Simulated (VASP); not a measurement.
# Si (I4_1/amd) in VASP: further runs

Si is run at these levels: PBE; tasks: single point.

Program: VASP 6.6.1. These are calculated values, not measurements. Logs are shortened: lines on timing, memory, paths and dates and some standing lists are left out, and cuts for length are marked.

**1. The cell of the first run**

Symmetry: I4_1/amd, No. 141, tetragonal system. Conventional cell: a = 4.814 Å, b = 4.814 Å, c = 2.738 Å, α = 90.00°, β = 90.00°, γ = 90.00°. Within 3.3 Å of Si (site symmetry -4m2) lie 10 Si at 2.50 to 3.16 Å.

**2. Single point, PBE (strain +0.015 along x and y, +0.030 along z)**

File INCAR:

```
SYSTEM = Si
PREC = Accurate
ENCUT = 520
EDIFF = 1E-6
ISMEAR = 0
SIGMA = 0.15
LREAL = .False.
LASPH = .True.
NELM = 100
ALGO = Normal
ISIF = 2
LWAVE = .False.
LCHARG = .False.
GGA = PE
NBANDS = 11
```

File KPOINTS:

```
Automatic mesh
0
Gamma
  20 20 20
  0 0 0
```

File POSCAR:

```
Si
1.0
   -2.4069428891      2.4069428891      1.3691433516
    2.4069428891     -2.4069428891      1.3691433516
    2.4069428891      2.4069428891     -1.3691433516
Si
2
Direct
    0.2500000000      0.7500000000      0.5000000000
    0.5000000000      0.5000000000      0.0000000000
```

Potentials or basis: VASP PAW PBE potentials, release 64 (Si).

Started as:

```bash
> cat potpaw_PBE.64/Si/POTCAR > POTCAR
> mpirun -np 1 vasp_std > vasp.out
```

OUTCAR:

```text
SYSTEM = Si
   PREC = Accurate
   ENCUT = 520
   EDIFF = 1E-6
   ISMEAR = 0
   LREAL = .False.
   LASPH = .True.
   NELM = 100
   ISIF = 2
   GGA = PE

 ion  position               nearest neighbor table
   1  0.250  0.750  0.500-   2 2.50   2 2.50   2 2.50   2 2.50
   2  0.500  0.500  0.000-   1 2.50   1 2.50   1 2.50   1 2.50

  LATTYP: Found a body centered tetragonal cell.
 ALAT       =     4.8138857782
 C/A-ratio  =     0.5688308426

  Lattice vectors:

 A1 = (  -2.4069428891,   2.4069428891,   1.3691433516)
 A2 = (   2.4069428891,  -2.4069428891,   1.3691433516)
 A3 = (   2.4069428891,   2.4069428891,  -1.3691433516)

Analysis of symmetry for initial positions (statically):
=====================================================================
 Subroutine PRICEL returns:
 Original cell was already a primitive cell.

 Routine SETGRP: Setting up the symmetry group for a
 body centered tetragonal supercell.

 Subroutine GETGRP returns: Found 16 space group operations
 (whereof  8 operations were pure point group operations)
 out of a pool of 16 trial point group operations.

The static configuration has the point symmetry D_2d.
 The point group associated with its full space group is D_4h.

Analysis of symmetry for dynamics (positions and initial velocities):
=====================================================================
 Subroutine PRICEL returns:
 Original cell was already a primitive cell.

 Routine SETGRP: Setting up the symmetry group for a
 body centered tetragonal supercell.

 Subroutine GETGRP returns: Found 16 space group operations
 (whereof  8 operations were pure point group operations)
 out of a pool of 16 trial point group operations.

The dynamic configuration has the point symmetry D_2d.
 The point group associated with its full space group is D_4h.

 Subroutine INISYM returns: Found 16 space group operations
 (whereof  8 operations are pure point group operations),
 and found     1 'primitive' translations

----------------------------------------------------------------------------------------

                                     Primitive cell

  volume of cell :      31.7278

  direct lattice vectors                    reciprocal lattice vectors
    -2.406942889  2.406942889  1.369143352     0.000000000  0.207732390  0.365191855
     2.406942889 -2.406942889  1.369143352     0.207732390  0.000000000  0.365191855
     2.406942889  2.406942889 -1.369143352     0.207732390  0.207732390  0.000000000

  length of vectors
     3.668964658  3.668964658  3.668964658     0.420140259  0.420140259  0.293777964
[... 85 lines left out ...]
   IBRION =     -1    ionic relax: 0-MD 1-quasi-New 2-CG
   NFREE  =      0    steps in history (QN), initial steepest desc. (CG)
   ISIF   =      2    stress and relaxation
   ISYM   =      2    0-nonsym 1-usesym 2-fastsym
   POTIM  = 0.5000    time-step for ionic-motion
   TEBEG  =    0.0;   TEEND  =   0.0 temperature during run
   PSTRESS=    0.0 pullay stress
   NELECT =       8.0000    total number of electrons
   NUPDOWN=      -1.0000    fix difference up-down
   EMIN   =  10.00;   EMAX   =-10.00  energy-range for DOS
   EFERMI =   0.00;   METHOD = LEGACY
   ISMEAR =     0;   SIGMA  =   0.15  broadening in eV -4-tet -1-fermi 0-gaus
   EFERMI_NEDOS =   21; number of points for ismear=-14 and -15
   IALGO  =     38    algorithm
   IMIX   =      4    mixing-type and parameters
     AMIX     =   0.40;   BMIX     =  1.00
     AMIX_MAG =   1.60;   BMIX_MAG =  1.00
  volume/ion in A,a.u.               =      15.86       107.06
  Fermi-wavevector in a.u.,A,eV,Ry     =   1.034248  1.954445 14.553728  1.069669
  Thomas-Fermi vector in A             =   2.168534
   LORBIT       =      0    0 simple, 1 ext, 2 COOP (PROOUT), +10 PAW based schemes
   GGA     = PE    functional components
   LHFCALC =     F    Hartree Fock is set to
   AEXX    =    0.0000 exact exchange contribution
   IVDW    =     0    specifies the selected vdW correction
   LEPSILON=     F    determine dielectric tensor
   LRPA    =     F    only Hartree local field effects (RPA)
 non-spin polarized calculation
 Gauss-broadening in eV      SIGMA  =   0.15
  energy-cutoff  :      520.00
  volume of cell :       31.73
 maximum number of plane-waves:       878
   NGX = 13   NGY = 13   NGZ = 13

 number of electron       7.9999999 magnetization

 Free energy of the ion-electron system (eV)
  ---------------------------------------------------
  ext. energy  EPLUGINS =         0.00000000
  ---------------------------------------------------
  free energy    TOTEN  =       -10.25705451 eV

  energy without entropy =      -10.24869501  energy(sigma->0) =      -10.25287476

 E-fermi :   8.6627     XC(G=0): -10.7442

 val. band max:        8.6601257873   @ k =  -0.1500  -0.2000   0.1000
 cond. band min:       8.6627517639   @ k =  -0.2500   0.4500   0.1500
 fundamental gap:      0.0026259766
 Fermi energy:         8.6627347142

 k-point     1 :       0.0000    0.0000    0.0000
  band No.  band energies     occupation
      1      -4.7401      2.00000
      2       6.4012      2.00000
      3       6.4012      2.00000
      4       6.8993      2.00000
      5      10.4973      0.00000
      6      15.7844      0.00000
      7      16.9597      0.00000
      8      17.3748      0.00000
      9      17.3748      0.00000
     10      18.7981      0.00000
     11      18.9794      0.00000
[... 309 lines left out ...]
 k-point    24 :      -0.3500    0.0500   -0.0000
  band No.  band energies     occupation
      1      -2.2694      2.00000
      2       4.5377      2.00000
      3       6.1315      2.00000
      4       7.1753      2.00000
      5      10.0693      0.00000
      6      12.3222      0.00000
      7      12.8651      0.00000
      8      13.5206      0.00000
      9      15.8601      0.00000
     10      16.3103      0.00000
     11      20.4419      0.00000

 [... further k-points ...]
[... 5 lines left out ...]
  --------------------------------------------------------------------------------------
  -------------------------------------------------------------------------------------
  Total       -0.4651049     -0.4651049     -0.8416946      0.0000000      0.0000000      0.0000000
  in kB      -23.4866446    -23.4866446    -42.5034949      0.0000000      0.0000000      0.0000000
  external PRESSURE =     -29.8255947 kB  Pullay stress =       0.0000000 kB

 VOLUME and BASIS-vectors are now :
 -----------------------------------------------------------------------------
  energy-cutoff  :      520.00
  volume of cell :       31.73
      direct lattice vectors                 reciprocal lattice vectors
    -2.406942889  2.406942889  1.369143352     0.000000000  0.207732390  0.365191855
     2.406942889 -2.406942889  1.369143352     0.207732390  0.000000000  0.365191855
     2.406942889  2.406942889 -1.369143352     0.207732390  0.207732390  0.000000000

 POSITION                                       TOTAL-FORCE (eV/Angst)
 -----------------------------------------------------------------------------------
      2.40694     -0.00000      0.68457        -0.000000      0.000000      0.000000
      0.00000      0.00000      1.36914         0.000000     -0.000000     -0.000000
 -----------------------------------------------------------------------------------
    total drift:                                0.000000      0.000000      0.000000

  FREE ENERGIE OF THE ION-ELECTRON SYSTEM (eV)
  ---------------------------------------------------
  free  energy   TOTEN  =       -10.2570545137 eV

  energy  without entropy=      -10.2486950114  energy(sigma->0) =      -10.25287476
```

OSZICAR:

```text
N       E                     dE             d eps       ncg     rms          rms(c)
DAV:   1     0.484576596350E+01    0.48458E+01   -0.33352E+03 14102   0.604E+02
DAV:   2    -0.986307386833E+01   -0.14709E+02   -0.14187E+02 18199   0.805E+01
DAV:   3    -0.102713974248E+02   -0.40832E+00   -0.40547E+00 18211   0.112E+01
DAV:   4    -0.102732476291E+02   -0.18502E-02   -0.18499E-02 16841   0.948E-01
DAV:   5    -0.102732569304E+02   -0.93013E-05   -0.93011E-05 17906   0.619E-02    0.385E+00
DAV:   6    -0.102631927182E+02    0.10064E-01   -0.52813E-03 16354   0.355E-01    0.223E+00
DAV:   7    -0.102570546750E+02    0.61380E-02   -0.11991E-02 15715   0.563E-01    0.215E-01
DAV:   8    -0.102570701042E+02   -0.15429E-04   -0.80145E-04 16881   0.162E-01    0.591E-02
DAV:   9    -0.102570547022E+02    0.15402E-04   -0.35372E-05 17249   0.318E-02    0.283E-02
DAV:  10    -0.102570545137E+02    0.18843E-06   -0.27759E-06 16632   0.106E-02
   1 F= -.10257055E+02 E0= -.10252875E+02  d E =-.835950E-02
```

stdout:

```text
POSCAR found type information on POSCAR Si
 POSCAR found :  1 types and       2 ions
 scaLAPACK will be used
 LDA part: xc-table for (Slater+PW92), standard interpolation
 POSCAR, INCAR and KPOINTS ok, starting setup
 FFT: planning ... GRIDC
 FFT: planning ... GRID_SOFT
 FFT: planning ... GRID
 WAVECAR not read
 entering main loop
```

Wall time 86 s (1 thread of Intel Xeon Platinum 8488C (Sapphire Rapids), shared host); peak memory 0.29 GiB.

What came out:

```yaml
Free_energy: -10.2571 eV
Pressure: -3.0 GPa
Band_gap_on_the_k_mesh: zero (band 4 reaches 11.15 eV, above the bottom of band 5 at 4.66 eV)
```

Stress tensor (GPa, compression positive):
```
-2.35  0.00  0.00
 0.00 -2.35  0.00
 0.00  0.00 -4.25
```

Caveat: the cell differs from its parent crystal (strain +0.015 along x and y, +0.030 along z).

**3. Single point, PBE**

File INCAR:

```
ALGO     = Normal         # electronic algorithm
EDIFF    = 1E-6           # SCF threshold, eV
ENCUT    = 520            # plane-wave cutoff, eV
GGA      = PE             # functional
ISIF     = 2              # what is computed and relaxed
ISMEAR   = -1             # smearing method
LASPH    = T              # aspherical terms in the spheres
LCHARG   = F              # write CHGCAR
LREAL    = F              # projectors in reciprocal space
LWAVE    = F              # write WAVECAR
NBANDS   = 11             # bands
NELM     = 80             # most SCF steps
PREC     = Accurate       # precision mode
SIGMA    = 0.15           # smearing width, eV
```

File KPOINTS:

```
k-points
0
Gamma
  20 20 20
```

POSCAR is that of step 2.

Potentials or basis: VASP PAW PBE potentials, release 64 (Si).

Started as:

```bash
> cat potpaw_PBE.64/Si/POTCAR > POTCAR
> mpirun -np 1 vasp_std > vasp.out
```

Run time: 90 s. Hardware: 1 thread of Intel Xeon Platinum 8488C (Sapphire Rapids), shared host; peak memory 0.29 GiB.

Results (log left out):

```yaml
Free_energy: -10.2796 eV
Pressure: -2.9 GPa
Band_gap_on_the_k_mesh: zero (band 4 reaches 11.15 eV, above the bottom of band 5 at 4.66 eV)
```

Stress tensor (GPa, compression positive):
```
-2.20  0.00  0.00
 0.00 -2.20  0.00
 0.00  0.00 -4.31
```

Levels at points of the mesh, in eV from the Fermi level:
| k point | band 2 | band 3 | band 4 | band 5 | band 6 | band 7 |
| --- | --- | --- | --- | --- | --- | --- |
| (0.00, 0.00, 0.00) | -2.25 | -2.25 | -1.76 | 1.84 | 7.13 | 8.30 |
| (0.50, 0.00, 0.00) | -6.64 | -1.96 | -1.82 | -1.61 | 1.22 | 4.36 |
| (0.50, 0.50, 0.00) | -10.33 | 0.50 | 0.50 | 2.80 | 2.80 | 7.44 |
| (0.50, 0.50, 0.50) | -8.00 | -6.47 | -6.47 | 5.02 | 5.02 | 12.67 |

**4. Single point, PBE (strain +0.030 along x and y, +0.015 along z)**

File INCAR:

```
SYSTEM = Si
ALGO = Normal ; EDIFF = 1E-7
ENCUT = 520 ; GGA = PE
ISIF = 2 ; ISMEAR = 0
LASPH = .TRUE. ; LCHARG = .FALSE.
LREAL = .FALSE. ; LWAVE = .FALSE.
NBANDS = 11 ; NELM = 60
PREC = Accurate ; SIGMA = 0.15
```

File KPOINTS:

```
k-points
0
G
  20 20 20
  0 0 0
```

File POSCAR:

```
Si
1.0
   -2.4425134736      2.4425134736      1.3492043707
    2.4425134736     -2.4425134736      1.3492043707
    2.4425134736      2.4425134736     -1.3492043707
Si
2
Direct
    0.2500000000      0.7500000000      0.5000000000
    0.5000000000      0.5000000000      0.0000000000
```

Started as:

```bash
> cat potpaw_PBE.64/Si/POTCAR > POTCAR
> mpirun -np 1 vasp_std > vasp.out
```

Wall time 94 s (1 thread of Intel Xeon Platinum 8488C (Sapphire Rapids), shared host); peak memory 0.28 GiB.

Results (log left out):

```yaml
Free_energy: -10.2481 eV
Pressure: -4.7 GPa
Band_gap_on_the_k_mesh: zero (band 4 reaches 10.65 eV, above the bottom of band 5 at 4.56 eV)
```

Stress tensor (GPa, compression positive):
```
-4.88  0.00  0.00
 0.00 -4.88  0.00
 0.00  0.00 -4.22
```

Levels at points of the mesh, in eV from the Fermi level:
```tsv
k point	band 1	band 2	band 3	band 4	band 5	band 6	band 7	band 8	band 9
(0.00, 0.00, 0.00)	-13.27	-2.37	-2.37	-2.22	1.81	7.34	8.43	8.43	8.74
(0.50, 0.00, 0.00)	-7.44	-6.45	-2.03	-1.64	-1.63	1.31	4.23	5.30	8.65
(0.50, 0.50, 0.00)	-10.30	-10.30	0.35	0.35	2.44	2.44	7.92	7.92	9.34
(0.50, 0.50, 0.50)	-8.12	-8.12	-6.41	-6.41	5.61	5.61	12.17	12.17	13.36
```

Caveat: the cell differs from its parent crystal (strain +0.030 along x and y, +0.015 along z).

**5. The runs side by side**

```tsv
cell	smearing	gap on the mesh (eV)	pressure (GPa)
a = 3.669 Å, angles 98.0, 98.0, 136.2°, 2 atoms	gaussian 0.15 eV	none	-3.0
a = 3.669 Å, angles 98.0, 98.0, 136.2°, 2 atoms	fermi-dirac 0.15 eV	none	-2.9
a = 3.708 Å, angles 97.6, 97.6, 137.3°, 2 atoms	gaussian 0.15 eV	none	-4.7
```

Alike in all rows: task single point; level PBE; potentials or basis VASP PAW PBE potentials, release 64 (Si); no spin polarisation; k mesh 20 × 20 × 20; cutoff (eV) 520.

Absolute energies hang on the potentials; compare differences alone.
